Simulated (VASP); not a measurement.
Here is a VASP 6.6.1 calculation.

The input INCAR:

```
ALGO     = Normal         # electronic algorithm
EDIFF    = 1E-7           # SCF threshold, eV
ENCUT    = 520            # plane-wave cutoff, eV
GGA      = PS             # functional
ISIF     = 2              # what is computed and relaxed
ISMEAR   = 0              # smearing method
LASPH    = T              # aspherical terms in the spheres
LCHARG   = F              # write CHGCAR
LREAL    = F              # projectors in reciprocal space
LWAVE    = F              # write WAVECAR
NBANDS   = 30             # bands
NELM     = 80             # most SCF steps
PREC     = Accurate       # precision mode
SIGMA    = 0.1            # smearing width, eV
```

The input KPOINTS:

```
k-points
0
Gamma
  14 14 14
```

File POSCAR:

```
YNi2B2C
1.0
   -1.6827565222      1.6827565222      4.9201902369
    1.6827565222     -1.6827565222      4.9201902369
    1.6827565222      1.6827565222     -4.9201902369
Y Ni B C
1 2 2 1
Direct
    0.5000000000      0.5000000000      0.0000000000
    0.7500000000      0.2500000000      0.5000000000
    0.2500000000      0.7500000000      0.5000000000
    0.1471950062      0.1471950062      0.0000000000
    0.8528049938      0.8528049938      0.0000000000
    0.0000000000      0.0000000000      0.0000000000
```

Potentials or basis: VASP PAW PBE potentials, release 64 (Y_sv, Ni, B, C).

The run is started by

```bash
$ cat potpaw_PBE.64/Y_sv/POTCAR potpaw_PBE.64/Ni/POTCAR potpaw_PBE.64/B/POTCAR potpaw_PBE.64/C/POTCAR > POTCAR
$ mpirun -np 1 vasp_std > vasp.out
```

Q: What does it give for the largest force?

A: 0.023 eV/Å.

Q: What does it give for the pressure?

A: 33.4 GPa.

Q: What does it give for the band gap on the k mesh?

A: Zero (an odd number of electrons rules out a gap without spin polarisation).

Forces on the atoms (eV/Å):
```
Y    0.000  0.000  0.000
Ni   0.000  0.000  0.000
Ni   0.000  0.000  0.000
B    0.000  0.000  0.023
B    0.000  0.000 -0.023
C    0.000  0.000  0.000
```

Caveat: the cell stands under pressure; the PAW data sets were made with another functional, which shifts forces and pressure a little; an odd number of electrons without spin polarisation forces a metal; a magnetic or distorted state may lie lower. Spin polarisation is off, so any magnetic state and its effect on volume and gap are missing.

The PBEsol single point behind this (6 atoms in its input) needed 11 min on one MPI rank of AMD EPYC 9R45 (Zen 5). The host was shared, so the time is rough.
